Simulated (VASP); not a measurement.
# Which magnetic order does FeI2 take?, part 2 of 4

Wanted: the lowest of several collinear orders of FeI2. The start is a cell from a database of measured crystal structures.

VASP 6.6.1, plane waves and PAW; the level of theory is named at each step.

So far. Step 2 (Magnetic order, 3 atoms, start order ferro): The largest moment at the end is 3.65 μB, and the moments of the cell sum to 4.00 μB.

The database entry behind the starting cell has ideal inner coordinates that were not refined, so it need not match the best structure at ambient conditions.

### Step 3. Magnetic order, 6 atoms, start order antiferro q=(0,1/2,0)

This step: PBEsol, DFT+U (Fe d 4.5 eV), spin-polarised, from moments of both signs; plane waves and PAW (Fe, I) (VASP 6.6.1).

System of this step: FeI2. It takes space group P-3m1 (No. 164, trigonal). Conventional cell: a = 4.040 Å, b = 4.040 Å, c = 6.750 Å, α = 90.00°, β = 90.00°, γ = 120.00°. Nearest to Fe lie 6 I at 2.88 Å. I has 3 Fe at 2.88 Å nearest. Farther neighbours and most contacts between anions are not listed.

INCAR reads:

```
SYSTEM = FeI2
PREC = Accurate
ENCUT = 350
EDIFF = 1E-06
NELM = 150
ISMEAR = -1
SIGMA = 0.1
LREAL = .FALSE.
ALGO = Normal
GGA = PS
NBANDS = 31
ISPIN = 2
MAGMOM = 4 -4 0 0 0 0
LDAU = .TRUE.
LDAUTYPE = 2
LDAUL = 2 -1
LDAUU = 4.5 0
LDAUJ = 0 0
LDAUPRINT = 1
LASPH = .TRUE.
LMAXMIX = 4
LORBIT = 11
LWAVE = .FALSE.
LCHARG = .TRUE.
KPAR = 4
AMIX = 0.2
BMIX = 1E-04
AMIX_MAG = 0.8
BMIX_MAG = 1E-04
```

POSCAR reads:

```
FeI2
1.0
    4.0400000000      0.0000000000      0.0000000000
   -4.0400000000      6.9974852626      0.0000000000
    0.0000000000      0.0000000000      6.7500000000
Fe I
2 4
Direct
    0.0000000000      0.0000000000      0.0000000000
    0.0000000000      0.5000000000      0.0000000000
    0.3333333333      0.3333333334      0.2500000000
    0.3333333333      0.8333333333      0.2500000000
    0.6666666667      0.1666666666      0.7500000000
    0.6666666667      0.6666666666      0.7500000000
```

KPOINTS reads:

```
Automatic mesh
0
Gamma
6 3 4
0 0 0
```

The projector-augmented-wave data sets are Fe and I (PBE family, release 64).

Command:

```
$ mpirun -np 4 vasp_std
```

What it wrote:

```text
[banner, memory and clock lines left out]
running    4 mpi-ranks, on    1 nodes
 distrk:  each k-point on    1 cores,    4 groups
 distr:  one band on    1 cores,    1 groups

 POSCAR found type information on POSCAR FeI
 POSCAR found :  2 types and       6 ions
 [... a notice as in an earlier step ...]

 LDA part: xc-table for (Slater+PW92), standard interpolation
 POSCAR, INCAR and KPOINTS ok, starting setup
 FFT: planning ... GRIDC
 FFT: planning ... GRID_SOFT
 FFT: planning ... GRID
 WAVECAR not read
 entering main loop
       N       E                     dE             d eps       ncg     rms          rms(c)
DAV:   1     0.272772115210E+03    0.27277E+03   -0.13329E+04  3472   0.902E+02
DAV:   2     0.110902798319E+02   -0.26168E+03   -0.25076E+03  3528   0.235E+02
DAV:   3    -0.209070419447E+02   -0.31997E+02   -0.31218E+02  4491   0.937E+01
DAV:   4    -0.223105418340E+02   -0.14035E+01   -0.13967E+01  4666   0.228E+01
DAV:   5    -0.223519271832E+02   -0.41385E-01   -0.41342E-01  4552   0.397E+00    0.173E+01
DAV:   6    -0.195161157270E+02    0.28358E+01   -0.15993E+01  4509   0.769E+01    0.149E+01
DAV:   7    -0.199386365874E+02   -0.42252E+00   -0.34351E+00  3948   0.816E+00    0.111E+01
DAV:   8    -0.210390513021E+02   -0.11004E+01   -0.12424E+00  5013   0.866E+00    0.774E+00
DAV:   9    -0.215054631727E+02   -0.46641E+00   -0.78972E-01  5043   0.980E+00    0.467E+00
DAV:  10    -0.217002736185E+02   -0.19481E+00   -0.17999E-01  4540   0.350E+00    0.173E+00
DAV:  11    -0.218249901409E+02   -0.12472E+00   -0.82615E-02  5390   0.588E+00    0.809E-01
DAV:  12    -0.218432274808E+02   -0.18237E-01   -0.24277E-02  4631   0.149E+00    0.580E-01
DAV:  13    -0.218462215935E+02   -0.29941E-02   -0.40496E-03  4792   0.724E-01    0.269E-01
DAV:  14    -0.218487681788E+02   -0.25466E-02   -0.16193E-03  5024   0.485E-01    0.112E-01
DAV:  15    -0.218491370204E+02   -0.36884E-03   -0.66476E-04  5297   0.192E-01    0.691E-02
DAV:  16    -0.218492909786E+02   -0.15396E-03   -0.21044E-04  5609   0.116E-01    0.548E-02
DAV:  17    -0.218494298356E+02   -0.13886E-03   -0.21913E-04  5231   0.122E-01    0.468E-02
DAV:  18    -0.218496437151E+02   -0.21388E-03   -0.10273E-03  5193   0.287E-01    0.343E-02
DAV:  19    -0.218497562453E+02   -0.11253E-03   -0.55557E-04  5618   0.203E-01    0.262E-02
DAV:  20    -0.218498158029E+02   -0.59558E-04   -0.89130E-05  5632   0.796E-02    0.210E-02
DAV:  21    -0.218498533179E+02   -0.37515E-04   -0.10472E-04  5484   0.981E-02    0.181E-02
DAV:  22    -0.218498796437E+02   -0.26326E-04   -0.49640E-05  5721   0.607E-02    0.164E-02
DAV:  23    -0.218498992428E+02   -0.19599E-04   -0.37132E-05  5440   0.471E-02    0.158E-02
DAV:  24    -0.218499243345E+02   -0.25092E-04   -0.81030E-05  5248   0.687E-02    0.159E-02
DAV:  25    -0.218499236713E+02    0.66317E-06   -0.32799E-06  3761   0.137E-02
   1 F= -.21849924E+02 E0= -.21849909E+02  d E =-.290529E-04  mag=     0.0000
```

Wall time 2.1 min (4 MPI ranks of AMD EPYC 7R43, shared host); peak memory 1.3 GiB.

From OUTCAR (step 3):

```text
  LATTYP: Found a simple orthorhombic cell.
 ALAT       =     4.0400000000
 B/A-ratio  =     1.6707920792
 C/A-ratio  =     1.7320508076

 Subroutine GETGRP returns: Found  4 space group operations
 (whereof  4 operations were pure point group operations)

The static configuration has the point symmetry C_2h.

 Found     28 irreducible k-points:

   k-points           NKPTS =     28   k-points in BZ     NKDIM =     28   number of bands    NBANDS=     31

   dimension x,y,z NGX =    28 NGY =   50 NGZ =   42
   dimension x,y,z NGXF=    56 NGYF=  100 NGZF=   84

   ENCUT  =  350.0 eV  25.72 Ry    5.07 a.u.   6.16 12.33 10.30*2*pi/ulx,y,z

   NELECT =      44.0000    total number of electrons

atom =   1  type =  1  l = 2

 onsite density matrix

spin component  1

  0.9628 -0.0000 -0.0000 -0.0102  0.0000
 -0.0000  0.9715  0.0006 -0.0000 -0.0137
 -0.0000  0.0006  0.9564 -0.0000  0.0009
 -0.0102 -0.0000 -0.0000  0.9712  0.0000
  0.0000 -0.0137  0.0009  0.0000  0.9597

spin component  2

  0.0353  0.0000  0.0000 -0.0322 -0.0000
  0.0000  0.3397 -0.1439  0.0000  0.3163
  0.0000 -0.1439  0.1102  0.0000 -0.2345
 -0.0322  0.0000  0.0000  0.0756 -0.0000
 -0.0000  0.3163 -0.2345 -0.0000  0.6431

 occupancies and eigenvectors

  o =  0.0175  v =  0.0000  0.0000  0.0000  0.0000  0.0000 -0.8749 -0.0000 -0.0000 -0.4843 -0.0000      0.0000  0.0000  0.0000  0.0000  0.0000  0.0000  0.0000  0.0000  0.0000  0.0000
  o =  0.0182  v =  0.0000  0.0000  0.0000  0.0000  0.0000 -0.0000  0.1483  0.9482 -0.0000  0.2808      0.0000  0.0000  0.0000  0.0000  0.0000  0.0000  0.0000  0.0000  0.0000  0.0000
  o =  0.0934  v =  0.0000  0.0000  0.0000  0.0000  0.0000 -0.4843 -0.0000 -0.0000  0.8749  0.0000      0.0000  0.0000  0.0000  0.0000  0.0000  0.0000  0.0000  0.0000  0.0000  0.0000
  o =  0.1406  v =  0.0000  0.0000  0.0000  0.0000  0.0000  0.0000 -0.8507 -0.0224 -0.0000  0.5251      0.0000  0.0000  0.0000  0.0000  0.0000  0.0000  0.0000  0.0000  0.0000  0.0000
  o =  0.9340  v =  0.0000  0.0000  0.0000  0.0000  0.0000 -0.0000  0.5042 -0.3168 -0.0000  0.8034      0.0000  0.0000  0.0000  0.0000  0.0000  0.0000  0.0000  0.0000  0.0000  0.0000
  o =  0.9504  v =  0.0000  0.5414 -0.1775  0.0000  0.8218  0.0000  0.0000  0.0000  0.0000  0.0000      0.0000  0.0000  0.0000  0.0000  0.0000  0.0000  0.0000  0.0000  0.0000  0.0000
  o =  0.9560  v = -0.8311  0.0000 -0.0000 -0.5561  0.0000  0.0000  0.0000  0.0000  0.0000  0.0000      0.0000  0.0000  0.0000  0.0000  0.0000  0.0000  0.0000  0.0000  0.0000  0.0000
  o =  0.9566  v =  0.0000  0.0976  0.9841  0.0000  0.1483  0.0000  0.0000  0.0000  0.0000  0.0000      0.0000  0.0000  0.0000  0.0000  0.0000  0.0000  0.0000  0.0000  0.0000  0.0000
  o =  0.9780  v =  0.5561  0.0000 -0.0000 -0.8311  0.0000  0.0000  0.0000  0.0000  0.0000  0.0000      0.0000  0.0000  0.0000  0.0000  0.0000  0.0000  0.0000  0.0000  0.0000  0.0000
  o =  0.9806  v =  0.0000  0.8351  0.0001 -0.0000 -0.5502  0.0000  0.0000  0.0000  0.0000  0.0000      0.0000  0.0000  0.0000  0.0000  0.0000  0.0000  0.0000  0.0000  0.0000  0.0000

atom =   2  type =  1  l = 2

 onsite density matrix

spin component  1

  0.0353 -0.0000 -0.0000 -0.0322 -0.0000
 -0.0000  0.3397 -0.1439  0.0000  0.3163
 -0.0000 -0.1439  0.1102 -0.0000 -0.2345
 -0.0322  0.0000 -0.0000  0.0756  0.0000
 -0.0000  0.3163 -0.2345  0.0000  0.6431

spin component  2

  0.9628  0.0000  0.0000 -0.0102  0.0000
  0.0000  0.9715  0.0006 -0.0000 -0.0137
  0.0000  0.0006  0.9564 -0.0000  0.0009
 -0.0102 -0.0000 -0.0000  0.9712 -0.0000
  0.0000 -0.0137  0.0009 -0.0000  0.9597

 occupancies and eigenvectors

  o =  0.0175  v =  0.8749  0.0000  0.0000  0.4843  0.0000  0.0000  0.0000  0.0000  0.0000  0.0000      0.0000  0.0000  0.0000  0.0000  0.0000  0.0000  0.0000  0.0000  0.0000  0.0000
  o =  0.0182  v = -0.0000  0.1483  0.9482 -0.0000  0.2808  0.0000  0.0000  0.0000  0.0000  0.0000      0.0000  0.0000  0.0000  0.0000  0.0000  0.0000  0.0000  0.0000  0.0000  0.0000
  o =  0.0934  v = -0.4843  0.0000 -0.0000  0.8749 -0.0000  0.0000  0.0000  0.0000  0.0000  0.0000      0.0000  0.0000  0.0000  0.0000  0.0000  0.0000  0.0000  0.0000  0.0000  0.0000
  o =  0.1406  v =  0.0000  0.8507  0.0224 -0.0000 -0.5251  0.0000  0.0000  0.0000  0.0000  0.0000      0.0000  0.0000  0.0000  0.0000  0.0000  0.0000  0.0000  0.0000  0.0000  0.0000
  o =  0.9340  v = -0.0000  0.5042 -0.3168  0.0000  0.8034  0.0000  0.0000  0.0000  0.0000  0.0000      0.0000  0.0000  0.0000  0.0000  0.0000  0.0000  0.0000  0.0000  0.0000  0.0000
  o =  0.9504  v =  0.0000  0.0000  0.0000  0.0000  0.0000 -0.0000 -0.5414  0.1775 -0.0000 -0.8218      0.0000  0.0000  0.0000  0.0000  0.0000  0.0000  0.0000  0.0000  0.0000  0.0000
  o =  0.9560  v =  0.0000  0.0000  0.0000  0.0000  0.0000 -0.8311  0.0000 -0.0000 -0.5561  0.0000      0.0000  0.0000  0.0000  0.0000  0.0000  0.0000  0.0000  0.0000  0.0000  0.0000
  o =  0.9566  v =  0.0000  0.0000  0.0000  0.0000  0.0000  0.0000 -0.0976 -0.9841  0.0000 -0.1483      0.0000  0.0000  0.0000  0.0000  0.0000  0.0000  0.0000  0.0000  0.0000  0.0000
  o =  0.9780  v =  0.0000  0.0000  0.0000  0.0000  0.0000 -0.5561  0.0000 -0.0000  0.8311 -0.0000      0.0000  0.0000  0.0000  0.0000  0.0000  0.0000  0.0000  0.0000  0.0000  0.0000
  o =  0.9806  v =  0.0000  0.0000  0.0000  0.0000  0.0000  0.0000  0.8351  0.0001 -0.0000 -0.5502      0.0000  0.0000  0.0000  0.0000  0.0000  0.0000  0.0000  0.0000  0.0000  0.0000

 E-fermi :   4.1608

 spin component 1
 k-point     1 :       0.0000    0.0000    0.0000
  band No.  band energies     occupation
    ...
     18       2.7910      1.00000
     19       2.8637      1.00000
     20       2.9434      0.99999
     21       2.9797      0.99999
     22       2.9821      0.99999
     23       5.5389      0.00000
     24       5.5832      0.00000
     25       5.7072      0.00000
     26       6.5134      0.00000
     27       6.6842      0.00000
    ...

 k-point     2 :       0.1667   -0.0000    0.0000
  band No.  band energies     occupation
    ...
     18       2.1066      1.00000
     19       2.1850      1.00000
     20       2.4768      1.00000
     21       2.8072      1.00000
     22       2.9820      0.99999
     23       5.4772      0.00000
     24       5.6510      0.00000
     25       5.6734      0.00000
     26       6.5577      0.00000
     27       6.8981      0.00000
    ...

 k-point     3 :       0.3333    0.0000    0.0000
  band No.  band energies     occupation
    ...
     18       1.6629      1.00000
     19       1.9522      1.00000
     20       2.0960      1.00000
     21       2.5332      1.00000
     22       2.8350      1.00000
     23       5.3537      0.00001
     24       5.5439      0.00000
     25       5.7458      0.00000
     26       6.4153      0.00000
     27       7.0652      0.00000
    ...

 k-point     4 :       0.5000    0.0000    0.0000
  band No.  band energies     occupation
    ...
     18       1.6441      1.00000
     19       1.7175      1.00000
     20       1.8704      1.00000
     21       2.5992      1.00000
     22       2.8218      1.00000
     23       5.2095      0.00003
     24       5.4038      0.00000
     25       5.7765      0.00000
     26       6.2224      0.00000
     27       7.0939      0.00000
    ...

  Total       -1.0702968     -2.0415003     -2.5286211      0.0000000     -0.2037749      0.0000000
  in kB       -8.9864399    -17.1408712    -21.2308413      0.0000000     -1.7109376      0.0000000
  external PRESSURE =     -15.7860508 kB  Pullay stress =       0.0000000 kB

  energy-cutoff  :      350.00
  volume of cell :      190.82
      direct lattice vectors                 reciprocal lattice vectors
     4.040000000  0.000000000  0.000000000     0.247524752  0.142908482  0.000000000
    -4.040000000  6.997485263  0.000000000     0.000000000  0.142908482  0.000000000
     0.000000000  0.000000000  6.750000000     0.000000000  0.000000000  0.148148148

 POSITION                                       TOTAL-FORCE (eV/Angst)
 -----------------------------------------------------------------------------------
      0.00000      0.00000      0.00000        -0.000000     -0.000000     -0.000000
     -2.02000      3.49874      0.00000        -0.000000     -0.000000     -0.000000
     -0.00000      2.33250      1.68750        -0.000000     -0.020820     -0.476633
     -2.02000      5.83124      1.68750        -0.000000     -0.020820     -0.476633
      2.02000      1.16625      5.06250         0.000000      0.020820      0.476633
      0.00000      4.66499      5.06250         0.000000      0.020820      0.476633
 -----------------------------------------------------------------------------------
    total drift:                               -0.000000      0.000000      0.000000

  FREE ENERGIE OF THE ION-ELECTRON SYSTEM (eV)
  ---------------------------------------------------
  free  energy   TOTEN  =       -21.8499236713 eV

  energy  without entropy=      -21.8498946184  energy(sigma->0) =      -21.84990914

 total charge
# of ion       s       p       d       tot
------------------------------------------
    1        0.291   0.264   6.009   6.564
    2        0.291   0.264   6.009   6.564
    3        1.509   2.770   0.019   4.298
    4        1.509   2.770   0.019   4.298
    5        1.509   2.770   0.019   4.298
    6        1.509   2.770   0.019   4.298
--------------------------------------------------
tot          6.621  11.608  12.093  30.321

 magnetization (x)
# of ion       s       p       d       tot
------------------------------------------
    1        0.029   0.020   3.613   3.662
    2       -0.029  -0.020  -3.613  -3.662
    3       -0.002  -0.009  -0.000  -0.010
    4        0.002   0.009   0.000   0.010
    5        0.002   0.009   0.000   0.010
    6       -0.002  -0.009  -0.000  -0.010
--------------------------------------------------
tot          0.000   0.000   0.000   0.000

[... 6 further parts left out ...]
```

The magnetic state follows from one typed start and may not be the lowest. The gap is read on the k-mesh alone, so it is an upper bound where the band edges lie off the mesh.

Numbers from this step:

```yaml
electronic_cycles: 25
electrons: 44
free_energy_toten: -21.85 eV
fermi_energy: 4.161 eV
metallic: no
gap_on_the_k_mesh: 2.030 eV
least_direct_gap_on_the_k_mesh: 2.330 eV
```

Spin moment in the PAW sphere by atom:

```csv
atom,spin moment in the PAW sphere (μB)
Fe1,3.66
Fe2,-3.66
I3,-0.01
I4,0.01
I5,0.01
I6,-0.01
```

Force by atom:

```csv
atom,x (eV/Å),y (eV/Å),z (eV/Å),size
Fe1,0.000,0.000,0.000,0.000
Fe2,0.000,0.000,0.000,0.000
I3,0.000,-0.021,-0.477,0.477
I4,0.000,-0.021,-0.477,0.477
I5,0.000,0.021,0.477,0.477
I6,0.000,0.021,0.477,0.477
```

Spin density in the bc plane at fractional x = 0.000, with atoms of Fe within 0.2 Å of it.

Values in e/Å³, 10 rows by 16 columns, each cell a mean:
```
 2.2  0.5  0.0  0.0  0.0  0.0 -0.2 -1.8 -2.2 -0.4  0.0  0.0  0.0  0.0  0.3  1.8
 0.1  0.0  0.0  0.0  0.0  0.0  0.0 -0.1 -0.1  0.0  0.0  0.0  0.0  0.0  0.0  0.1
 0.0  0.0  0.0  0.0  0.0  0.0  0.0  0.0  0.0  0.0  0.0  0.0  0.0  0.0  0.0  0.0
 0.0  0.0  0.0  0.0  0.0  0.0  0.0  0.0  0.0  0.0  0.0  0.0  0.0  0.0  0.0  0.0
 0.0  0.0  0.0  0.0  0.0  0.0  0.0  0.0  0.0  0.0  0.0  0.0  0.0  0.0  0.0  0.0
 0.0  0.0  0.0  0.0  0.0  0.0  0.0  0.0  0.0  0.0  0.0  0.0  0.0  0.0  0.0  0.0
 0.0  0.0  0.0  0.0  0.0  0.0  0.0  0.0  0.0  0.0  0.0  0.0  0.0  0.0  0.0  0.0
 0.0  0.0  0.0  0.0  0.0  0.0  0.0  0.0  0.0  0.0  0.0  0.0  0.0  0.0  0.0  0.0
 0.4  0.1  0.0  0.0  0.0  0.0  0.0 -0.2 -0.4 -0.1  0.0  0.0  0.0  0.0  0.0  0.2
 3.5  1.0  0.1  0.0  0.0  0.0 -0.3 -2.3 -3.5 -0.9 -0.1  0.0  0.0  0.0  0.3  2.3
```
Columns run along b (8.1 Å), rows up along c (6.8 Å). Atoms in or near the plane, at fractional coordinates: Fe at (0.00, 0.00), Fe at (0.50, 0.00).

Valence density in the bc plane at fractional x = 0.000, with atoms of Fe within 0.2 Å of it. It is the smooth field of the valence electrons, not physical close to the nuclei.

Ten steps, logarithmic in the rise over the least value, from '0' (0.0 e/Å³) to '9' (7.5 e/Å³), each cell a mean:
```
98421111247996321111368
65322222235664222222246
33222332222332222322222
11223333221111223332211
11123333211111223333211
00122333210001123332110
00012222110000112222100
00001111100000011111000
00000110000000000100000
00000000000000000000000
00001111000000001110000
00011221100000112221100
00112332210000122332100
01123333211001223332210
11123333221111233333211
22223333222222223332222
54222222234543222222235
86421111247875221112358
98521111248996311111369
```
Columns run along b (8.1 Å), rows up along c (6.8 Å). Atoms in or near the plane, at fractional coordinates: Fe at (0.00, 0.00), Fe at (0.50, 0.00).

The largest moment at the end is 3.66 μB, and the moments of the cell sum to 0.00 μB.

(Continued in part 3 of 4.)

[Lines on the potential files, build, host, timing and source positions are cut from VASP's logs without a mark.]

[Logs are printed without paths, hosts, clocks, repeated set-up lines and the standing remarks that a program may print on its own settings, such as how far it seeks lower states.]

[Hosts, paths, dates, database ids (printed as entryN), source tags and the programs' standing remarks are cut or masked in the printed files.]

[Runs that stopped without an error message from VASP are left out.]

[In band tables of VASP the shares of atoms and orbitals are scaled to a sum of 1 inside the atoms' spheres.]
